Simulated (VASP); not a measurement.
# BaHg (Pm-3m) in VASP: single point with PBEsol

Aim: the single point of BaHg with PBEsol.

Program: VASP 6.6.1. These are calculated values, not measurements. Logs are shortened: lines on timing, memory, paths and dates and some standing lists are left out, and cuts for length are marked.

### Step 1. The crystal as given

The structure is cubic, space group Pm-3m (No. 221). Conventional cell: a = 4.179 Å, b = 4.179 Å, c = 4.179 Å, α = 90.00°, β = 90.00°, γ = 90.00°. Ba (site symmetry m-3m) is surrounded by 8 Hg at 3.62 Å. Hg (site symmetry m-3m) has 8 Ba at 3.62 Å as nearest neighbours.

The cell comes from a database or a generator and needn't be the stable form of this composition.

### Step 2. Single point, PBEsol

File INCAR:

```
ALGO = Normal
EDIFF = 1E-6
ENCUT = 520
GGA = PS
ISIF = 2
ISMEAR = 1
LASPH = T
LCHARG = F
LREAL = F
LWAVE = F
NBANDS = 18
NELM = 100
PREC = Accurate
SIGMA = 0.1
```

File KPOINTS:

```
k-points
0
Gamma
  6 6 6
```

File POSCAR:

```
BaHg
1.0
    4.1787600000      0.0000000000      0.0000000000
    0.0000000000      4.1787600000      0.0000000000
    0.0000000000      0.0000000000      4.1787600000
Ba Hg
1 1
Direct
    0.0000000000      0.0000000000      0.0000000000
    0.5000000000      0.5000000000      0.5000000000
```

Potentials or basis: VASP PAW PBE potentials, release 64 (Ba_sv, Hg).

Command:

```bash
$ cat potpaw_PBE.64/Ba_sv/POTCAR potpaw_PBE.64/Hg/POTCAR > POTCAR
$ mpirun -np 1 vasp_std > vasp.out
```

OUTCAR:

```text
EDIFF = 1E-6
   ENCUT = 520
   GGA = PS
   ISIF = 2
   ISMEAR = 1
   LASPH = T
   LREAL = F
   NELM = 100
   PREC = Accurate

 ion  position               nearest neighbor table
   1  0.000  0.000  0.000-   2 3.62   2 3.62   2 3.62   2 3.62   2 3.62   2 3.62   2 3.62   2 3.62

   2  0.500  0.500  0.500-   1 3.62   1 3.62   1 3.62   1 3.62   1 3.62   1 3.62   1 3.62   1 3.62

  LATTYP: Found a simple cubic cell.
 ALAT       =     4.1787600000

  Lattice vectors:

 A1 = (   4.1787600000,   0.0000000000,   0.0000000000)
 A2 = (   0.0000000000,   4.1787600000,   0.0000000000)
 A3 = (   0.0000000000,   0.0000000000,   4.1787600000)

Analysis of symmetry for initial positions (statically):
=====================================================================
 Subroutine PRICEL returns:
 Original cell was already a primitive cell.

 Routine SETGRP: Setting up the symmetry group for a
 simple cubic supercell.

 Subroutine GETGRP returns: Found 48 space group operations
 (whereof 48 operations were pure point group operations)
 out of a pool of 48 trial point group operations.

The static configuration has the point symmetry O_h .

Analysis of symmetry for dynamics (positions and initial velocities):
=====================================================================
 Subroutine PRICEL returns:
 Original cell was already a primitive cell.

 Routine SETGRP: Setting up the symmetry group for a
 simple cubic supercell.

 Subroutine GETGRP returns: Found 48 space group operations
 (whereof 48 operations were pure point group operations)
 out of a pool of 48 trial point group operations.

The dynamic configuration has the point symmetry O_h .

 Subroutine INISYM returns: Found 48 space group operations
 (whereof 48 operations are pure point group operations),
 and found     1 'primitive' translations

----------------------------------------------------------------------------------------

                                     Primitive cell

  volume of cell :      72.9697

  direct lattice vectors                    reciprocal lattice vectors
     4.178760000  0.000000000  0.000000000     0.239305440  0.000000000  0.000000000
[... 75 lines left out ...]
   ISPIN  =      1    spin polarized calculation?
   LNONCOLLINEAR =      F non collinear calculations
   LSORBIT =      F    spin-orbit coupling
   LASPH  =      T    aspherical Exc in radial PAW
   ENCUT  =  520.0 eV  38.22 Ry    6.18 a.u.   7.77  7.77  7.77*2*pi/ulx,y,z
   NELM   =    100;   NELMIN=  2; NELMDL= -5     # of ELM steps
   EDIFF  = 0.1E-05   stopping-criterion for ELM
   LREAL  =      F    real-space projection
   EDIFFG = 0.1E-04   stopping-criterion for IOM
   NSW    =      0    number of steps for IOM
   IBRION =     -1    ionic relax: 0-MD 1-quasi-New 2-CG
   NFREE  =      0    steps in history (QN), initial steepest desc. (CG)
   ISIF   =      2    stress and relaxation
   ISYM   =      2    0-nonsym 1-usesym 2-fastsym
   POTIM  = 0.5000    time-step for ionic-motion
   TEBEG  =    0.0;   TEEND  =   0.0 temperature during run
   PSTRESS=    0.0 pullay stress
   NELECT =      22.0000    total number of electrons
   NUPDOWN=      -1.0000    fix difference up-down
   EMIN   =  10.00;   EMAX   =-10.00  energy-range for DOS
   EFERMI =   0.00;   METHOD = LEGACY
   ISMEAR =     1;   SIGMA  =   0.10  broadening in eV -4-tet -1-fermi 0-gaus
   EFERMI_NEDOS =   21; number of points for ismear=-14 and -15
   IALGO  =     38    algorithm
   IMIX   =      4    mixing-type and parameters
     AMIX     =   0.40;   BMIX     =  1.00
     AMIX_MAG =   1.60;   BMIX_MAG =  1.00
  volume/ion in A,a.u.               =      36.48       246.21
  Fermi-wavevector in a.u.,A,eV,Ry     =   1.097745  2.074438 16.395632  1.205045
  Thomas-Fermi vector in A             =   2.234111
   LORBIT       =      0    0 simple, 1 ext, 2 COOP (PROOUT), +10 PAW based schemes
   GGA     = PS    functional components
   LHFCALC =     F    Hartree Fock is set to
   AEXX    =    0.0000 exact exchange contribution
   IVDW    =     0    specifies the selected vdW correction
   LEPSILON=     F    determine dielectric tensor
   LRPA    =     F    only Hartree local field effects (RPA)
 non-spin polarized calculation
 Methfessel and Paxton  Order N= 1 SIGMA  =   0.10
  energy-cutoff  :      520.00
  volume of cell :       72.97
 maximum number of plane-waves:      1984
 NGX is ok and might be reduce to    32
   NGX = 15   NGY = 15   NGZ = 15

 number of electron      21.9999999 magnetization

 Free energy of the ion-electron system (eV)
  ---------------------------------------------------
  ext. energy  EPLUGINS =         0.00000000
  ---------------------------------------------------
  free energy    TOTEN  =        -3.83462520 eV

  energy without entropy =       -3.83414046  energy(sigma->0) =       -3.83446362

 E-fermi :   2.4652     XC(G=0):  -9.2235

 val. band max:        2.4494433559   @ k =   0.5000   0.5000   0.1667
 cond. band min:       2.5043053572   @ k =   0.5000   0.5000   0.3333
 fundamental gap:      0.0548620013
 Fermi energy:         2.4651986607

 k-point     1 :       0.0000    0.0000    0.0000
  band No.  band energies     occupation
      1     -25.9501      2.00000
      2     -10.9501      2.00000
      3     -10.9501      2.00000
      4     -10.9501      2.00000
      5      -4.7106      2.00000
      6      -4.7106      2.00000
[... 397 lines left out ...]
      5      -4.5096      2.00000
      6      -4.5096      2.00000
[... 10 lines left out ...]
     17       8.6967      0.00000
     18       8.6967      0.00000

------------------------ aborting loop because EDIFF is reached ----------------------------------------

  FORCE on cell =-STRESS in cart. coord.  units (eV):
  Direction    XX          YY          ZZ          XY          YZ          ZX
  --------------------------------------------------------------------------------------
  -------------------------------------------------------------------------------------
  Total       -0.5328383     -0.5328383     -0.5328383      0.0000000      0.0000000      0.0000000
  in kB      -11.6994041    -11.6994041    -11.6994041      0.0000000      0.0000000      0.0000000
  external PRESSURE =     -11.6994041 kB  Pullay stress =       0.0000000 kB

 VOLUME and BASIS-vectors are now :
 -----------------------------------------------------------------------------
  energy-cutoff  :      520.00
  volume of cell :       72.97
      direct lattice vectors                 reciprocal lattice vectors
     4.178760000  0.000000000  0.000000000     0.239305440  0.000000000  0.000000000
     0.000000000  4.178760000  0.000000000     0.000000000  0.239305440  0.000000000
     0.000000000  0.000000000  4.178760000     0.000000000  0.000000000  0.239305440

 POSITION                                       TOTAL-FORCE (eV/Angst)
 -----------------------------------------------------------------------------------
      0.00000      0.00000      0.00000         0.000000      0.000000      0.000000
      2.08938      2.08938      2.08938         0.000000      0.000000      0.000000
 -----------------------------------------------------------------------------------
    total drift:                                0.000000      0.000000     -0.000000

  FREE ENERGIE OF THE ION-ELECTRON SYSTEM (eV)
  ---------------------------------------------------
  free  energy   TOTEN  =        -3.8346251964 eV

  energy  without entropy=       -3.8341404624  energy(sigma->0) =       -3.83446362
```

stdout:

```text
POSCAR found type information on POSCAR BaHg
 POSCAR found :  2 types and       2 ions
 scaLAPACK will be used
 -----------------------------------------------------------------------------
|                                                                             |
|                                                                             |
|     You enforced a specific xc type in the INCAR file but a different       |
|     I HOPE YOU KNOW WHAT YOU ARE DOING!                                     |
|                                                                             |
 -----------------------------------------------------------------------------

 LDA part: xc-table for (Slater+PW92), standard interpolation
 POSCAR, INCAR and KPOINTS ok, starting setup
 FFT: planning ... GRIDC
 FFT: planning ... GRID_SOFT
 FFT: planning ... GRID
 WAVECAR not read
 entering main loop
```

Wall time 8.6 s (1 thread of Intel Xeon 6975P-C (Granite Rapids), shared host); peak memory 0.18 GiB.

Results:

```yaml
Free_energy: -3.8346 eV
Pressure: -1.2 GPa
Band_gap_on_the_k_mesh: none (metal or under the smearing width)
```

Caveat: the PAW data sets were made with another functional, which shifts forces and pressure a little.
